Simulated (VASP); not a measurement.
# Si (Fd-3m) in VASP: settings compared

One crystal, Si, is run at these levels: PBE+D3(BJ), BLYP, PW91; tasks: relaxation of cell and atoms.

Program: VASP 6.6.1. These are calculated values, not measurements. Logs are shortened: lines on timing, memory, paths and dates and some standing lists are left out, and cuts for length are marked.

## 1. The structure

The structure is cubic, space group Fd-3m (No. 227). Conventional cell: a = 5.444 Å, b = 5.444 Å, c = 5.444 Å, α = 90.00°, β = 90.00°, γ = 90.00°. Si (site symmetry -43m) is surrounded by 4 Si at 2.36 Å.

## 2. Relaxation of cell and atoms, PBE+D3(BJ)

Contents of INCAR:

```
SYSTEM = Si
ALGO     = Fast           ! electronic algorithm
EDIFF    = 1E-6           ! SCF threshold, eV
EDIFFG   = -0.02          ! ionic threshold
ENCUT    = 600            ! plane-wave cutoff, eV
GGA      = PE             ! functional
IBRION   = 2              ! ionic algorithm
ISIF     = 3              ! what is computed and relaxed
ISMEAR   = 0              ! smearing method
IVDW     = 12             ! dispersion correction
LASPH    = .True.         ! aspherical terms in the spheres
LCHARG   = .False.        ! write CHGCAR
LREAL    = .False.        ! projectors in reciprocal space
LWAVE    = .False.        ! write WAVECAR
NELM     = 80             ! most SCF steps
NSW      = 60             ! ionic steps
PREC     = Accurate       ! precision mode
SIGMA    = 0.02           ! smearing width, eV
```

Contents of KPOINTS:

```
k-points
0
Gamma
  8 8 8
  0 0 0
```

Contents of POSCAR:

```
Si
1.0
    0.0000000000      2.7218511865      2.7218511865
    2.7218511865      0.0000000000      2.7218511865
    2.7218511865      2.7218511865      0.0000000000
Si
2
Direct
    0.5000000000      0.5000000000      0.5000000000
    0.7500000000      0.7500000000      0.7500000000
```

Potentials or basis: VASP PAW PBE potentials, release 64 (Si).

On the command line:

```sh
$ cat potpaw_PBE.64/Si/POTCAR > POTCAR
$ mpirun -np 1 vasp_std > vasp.out
```

OUTCAR:

```text
SYSTEM = Si
   EDIFF = 1E-6
   EDIFFG = -0.02
   ENCUT = 600
   GGA = PE
   IBRION = 2
   ISIF = 3
   ISMEAR = 0
   IVDW = 12
   LASPH = .True.
   LREAL = .False.
   NELM = 80
   NSW = 60
   PREC = Accurate
 IVDW          = 12

 ion  position               nearest neighbor table
   1  0.500  0.500  0.500-   2 2.36   2 2.36   2 2.36   2 2.36
   2  0.750  0.750  0.750-   1 2.36   1 2.36   1 2.36   1 2.36

  LATTYP: Found a face centered cubic cell.
 ALAT       =     5.4437023730

  Lattice vectors:

 A1 = (   0.0000000000,   2.7218511865,   2.7218511865)
 A2 = (   2.7218511865,   0.0000000000,   2.7218511865)
 A3 = (   2.7218511865,   2.7218511865,   0.0000000000)

Analysis of symmetry for initial positions (statically):
=====================================================================
 Subroutine PRICEL returns:
 Original cell was already a primitive cell.

 Routine SETGRP: Setting up the symmetry group for a
 face centered cubic supercell.

 Subroutine GETGRP returns: Found 48 space group operations
 (whereof 24 operations were pure point group operations)
 out of a pool of 48 trial point group operations.

The static configuration has the point symmetry T_d .
 The point group associated with its full space group is O_h .

Analysis of symmetry for dynamics (positions and initial velocities):
=====================================================================
 Subroutine PRICEL returns:
 Original cell was already a primitive cell.

 Routine SETGRP: Setting up the symmetry group for a
 face centered cubic supercell.

 Subroutine GETGRP returns: Found 48 space group operations
 (whereof 24 operations were pure point group operations)
 out of a pool of 48 trial point group operations.

The dynamic configuration has the point symmetry T_d .
 The point group associated with its full space group is O_h .

 Subroutine INISYM returns: Found 48 space group operations
 (whereof 24 operations are pure point group operations),
 and found     1 'primitive' translations

----------------------------------------------------------------------------------------

                                     Primitive cell

  volume of cell :      40.3295

  direct lattice vectors                    reciprocal lattice vectors
     0.000000000  2.721851186  2.721851186    -0.183698507  0.183698507  0.183698507
     2.721851186  0.000000000  2.721851186     0.183698507 -0.183698507  0.183698507
     2.721851186  2.721851186  0.000000000     0.183698507  0.183698507 -0.183698507

  length of vectors
     3.849278863  3.849278863  3.849278863     0.318175148  0.318175148  0.318175148

  position of ions in fractional coordinates (direct lattice)
     0.500000000  0.500000000  0.500000000
     0.750000000  0.750000000  0.750000000

  ion indices of the primitive-cell ions
   primitive index   ion index
                 1           1
                 2           2

----------------------------------------------------------------------------------------

 KPOINTS: k-points

Automatic generation of k-mesh.
 Grid dimensions read from file:
 generate k-points for:    8    8    8

 Generating k-lattice:

  Cartesian coordinates                     Fractional coordinates (reciprocal lattice)
    -0.022962313  0.022962313  0.022962313     0.125000000  0.000000000  0.000000000
     0.022962313 -0.022962313  0.022962313     0.000000000  0.125000000  0.000000000
     0.022962313  0.022962313 -0.022962313     0.000000000  0.000000000  0.125000000

  Length of vectors
     0.039771893  0.039771893  0.039771893

  Shift w.r.t. Gamma in fractional coordinates (k-lattice)
     0.000000000  0.000000000  0.000000000

 Subroutine IBZKPT returns following result:
 ===========================================

 Found     29 irreducible k-points:

 Following reciprocal coordinates:
            Coordinates               Weight
  0.000000  0.000000  0.000000      1.000000
  0.125000  0.000000  0.000000      8.000000
  0.250000  0.000000  0.000000      8.000000
  0.375000  0.000000  0.000000      8.000000
  0.500000  0.000000  0.000000      4.000000
  0.125000  0.125000  0.000000      6.000000
[... 16 lines left out ...]
  0.500000  0.250000  0.125000     48.000000
 -0.375000  0.250000  0.125000     24.000000
 [... further k-points ...]
   k-points           NKPTS =     29   k-points in BZ     NKDIM =     29   number of bands    NBANDS=      8
   number of dos      NEDOS =    301   number of ions     NIONS =      2
   total plane-waves  NPLWV =  32768
   dimension x,y,z NGX =    32 NGY =   32 NGZ =   32
   dimension x,y,z NGXF=    64 NGYF=   64 NGZF=   64
   ions per type =               2
   NGX,Y,Z   is equivalent  to a cutoff of  13.82, 13.82, 13.82 a.u.
   NGXF,Y,Z  is equivalent  to a cutoff of  27.64, 27.64, 27.64 a.u.
 SYSTEM =  Si
   PREC   = accura    normal or accurate (medium, high low for compatibility)
   ISTART =      0    job   : 0-new  1-cont  2-samecut
   ICHARG =      2    charge: 1-file 2-atom 10-const
   ISPIN  =      1    spin polarized calculation?
   LNONCOLLINEAR =      F non collinear calculations
   LSORBIT =      F    spin-orbit coupling
   LASPH  =      T    aspherical Exc in radial PAW
   ENCUT  =  600.0 eV  44.10 Ry    6.64 a.u.   7.69  7.69  7.69*2*pi/ulx,y,z
   NELM   =     80;   NELMIN=  2; NELMDL= -5     # of ELM steps
   EDIFF  = 0.1E-05   stopping-criterion for ELM
   LREAL  =      F    real-space projection
   EDIFFG = -.2E-01   stopping-criterion for IOM
   NSW    =     60    number of steps for IOM
   IBRION =      2    ionic relax: 0-MD 1-quasi-New 2-CG
   NFREE  =      1    steps in history (QN), initial steepest desc. (CG)
   ISIF   =      3    stress and relaxation
   ISYM   =      2    0-nonsym 1-usesym 2-fastsym
   POTIM  = 0.5000    time-step for ionic-motion
   TEBEG  =    0.0;   TEEND  =   0.0 temperature during run
   PSTRESS=    0.0 pullay stress
   NELECT =       8.0000    total number of electrons
   NUPDOWN=      -1.0000    fix difference up-down
   EMIN   =  10.00;   EMAX   =-10.00  energy-range for DOS
   EFERMI =   0.00;   METHOD = LEGACY
   ISMEAR =     0;   SIGMA  =   0.02  broadening in eV -4-tet -1-fermi 0-gaus
   EFERMI_NEDOS =   21; number of points for ismear=-14 and -15
   IALGO  =     68    algorithm
   IMIX   =      4    mixing-type and parameters
     AMIX     =   0.40;   BMIX     =  1.00
     AMIX_MAG =   1.60;   BMIX_MAG =  1.00
  volume/ion in A,a.u.               =      20.16       136.08
  Fermi-wavevector in a.u.,A,eV,Ry     =   0.954766  1.804247 12.402783  0.911579
  Thomas-Fermi vector in A             =   2.083543
   LORBIT       =      0    0 simple, 1 ext, 2 COOP (PROOUT), +10 PAW based schemes
   GGA     = PE    functional components
   LHFCALC =     F    Hartree Fock is set to
   AEXX    =    0.0000 exact exchange contribution
   IVDW    =    12    specifies the selected vdW correction
   LEPSILON=     F    determine dielectric tensor
   LRPA    =     F    only Hartree local field effects (RPA)
 conjugate gradient relaxation of ions
 non-spin polarized calculation
 RMM-DIIS sequential band-by-band and
 Gauss-broadening in eV      SIGMA  =   0.02
  energy-cutoff  :      600.00
  volume of cell :       40.33
 maximum number of plane-waves:      1365
   NGX = 15   NGY = 15   NGZ = 15

--------------------------------------- Ionic step        1  -------------------------------------------

 number of electron       8.0000000 magnetization

 Free energy of the ion-electron system (eV)
  ---------------------------------------------------
  ext. energy  EPLUGINS =         0.00000000
  ---------------------------------------------------
  free energy    TOTEN  =       -10.84401591 eV

  energy without entropy =      -10.84401591  energy(sigma->0) =      -10.84401591

------------------------ aborting loop because EDIFF is reached ----------------------------------------

 Edisp (eV)   -0.62390

 E8    (eV) :    -0.2586

  FORCE on cell =-STRESS in cart. coord.  units (eV):
  Direction    XX          YY          ZZ          XY          YZ          ZX
  --------------------------------------------------------------------------------------
  -------------------------------------------------------------------------------------
  Total      -0.29177    -0.29177    -0.29177     0.00000     0.00000     0.00000
  in kB     -11.59105   -11.59105   -11.59105     0.00000     0.00000     0.00000
  external pressure =      -11.59 kB  Pullay stress =        0.00 kB
[... 61 lines left out ...]
  energy  without entropy=      -11.4690716955  energy(sigma->0) =      -11.46907170

--------------------------------------- Ionic step        3  -------------------------------------------

 number of electron       7.9999999 magnetization

 Free energy of the ion-electron system (eV)
  ---------------------------------------------------
  ext. energy  EPLUGINS =         0.00000000
  ---------------------------------------------------
  free energy    TOTEN  =       -10.83784197 eV

  energy without entropy =      -10.83784197  energy(sigma->0) =      -10.83784197

 E-fermi :   5.9668     XC(G=0):  -9.4312

 val. band max:        5.8870087190   @ k =   0.0000   0.0000   0.0000
 cond. band min:       6.4933328563   @ k =   0.3750   0.3750   0.0000
 fundamental gap:      0.6063241374
 Fermi energy:         5.9668085998

 k-point     1 :       0.0000    0.0000    0.0000
  band No.  band energies     occupation
      1      -6.1112      2.00000
      2       5.8870      2.00000
      3       5.8870      2.00000
      4       5.8870      2.00000
      5       8.4545      0.00000
      6       8.4545      0.00000
      7       8.4545      0.00000
      8       9.3291      0.00000
[... 243 lines left out ...]
 k-point    24 :      -0.3750    0.2500    0.1250
  band No.  band energies     occupation
      1      -3.2236      2.00000
      2      -0.9175      2.00000
      3       2.4236      2.00000
      4       3.7175      2.00000
      5       8.9684      0.00000
      6       9.0148      0.00000
      7      11.8167      0.00000
      8      13.0189      0.00000

 [... further k-points ...]

------------------------ aborting loop because EDIFF is reached ----------------------------------------

 Edisp (eV)   -0.63199

 E8    (eV) :    -0.2621

  FORCE on cell =-STRESS in cart. coord.  units (eV):
  Direction    XX          YY          ZZ          XY          YZ          ZX
  --------------------------------------------------------------------------------------
  -------------------------------------------------------------------------------------
  Total       0.00285     0.00285     0.00285    -0.00000    -0.00000     0.00000
  in kB       0.11487     0.11487     0.11487    -0.00000    -0.00000     0.00000
  external pressure =        0.11 kB  Pullay stress =        0.00 kB
[... 17 lines left out ...]
  FREE ENERGIE OF THE ION-ELECTRON SYSTEM (eV)
  ---------------------------------------------------
  free  energy   TOTEN  =       -11.4698364164 eV

  energy  without entropy=      -11.4698364164  energy(sigma->0) =      -11.46983642

 reached required accuracy - stopping structural energy minimisation
```

Wall time 40 s (1 thread of Intel Xeon Platinum 8375C at 2.90GHz (Ice Lake), shared host); peak memory 0.18 GiB.

What came out:

| Item | Value |
| --- | --- |
| Free energy | -11.4698 eV |
| Relaxed volume | 19.90 Å³/atom |
| Relaxed cell | a = 3.833 Å, b = 3.833 Å, c = 3.833 Å, α = 60.00°, β = 60.00°, γ = 60.00° |
| Space group after relaxing (to 0.05 Å) | Fd-3m (No. 227) |
| Energy gained by relaxing | 1.0 meV/atom |
| Ionic steps | 3 |
| Pressure after relaxing | 0.0 GPa |
| Band gap on the k mesh | 0.61 eV, indirect (least direct gap 2.57 eV) |
| Dispersion energy per atom | -0.316 eV |

The path:
```csv
step,energy change (eV),largest force (eV/Å),pressure (GPa),volume (Å³)
1,0.0000,0.0000,-1.16,40.33
2,-0.0012,0.0000,0.77,39.48
3,-0.0019,0.0000,0.01,39.81
```

Final structure:
```xyz
2
Lattice="0.0000 2.7100 2.7100 2.7100 0.0000 2.7100 2.7100 2.7100 0.0000" Properties=species:S:1:pos:R:3 pbc="T T T"
Si    2.7100    2.7100    2.7100
Si    4.0650    4.0650    4.0650
```

A k mesh can miss the band edges. A hybrid or GW would open this gap; PBE tends to underestimate it.

(Continued in part 2 of 2.)
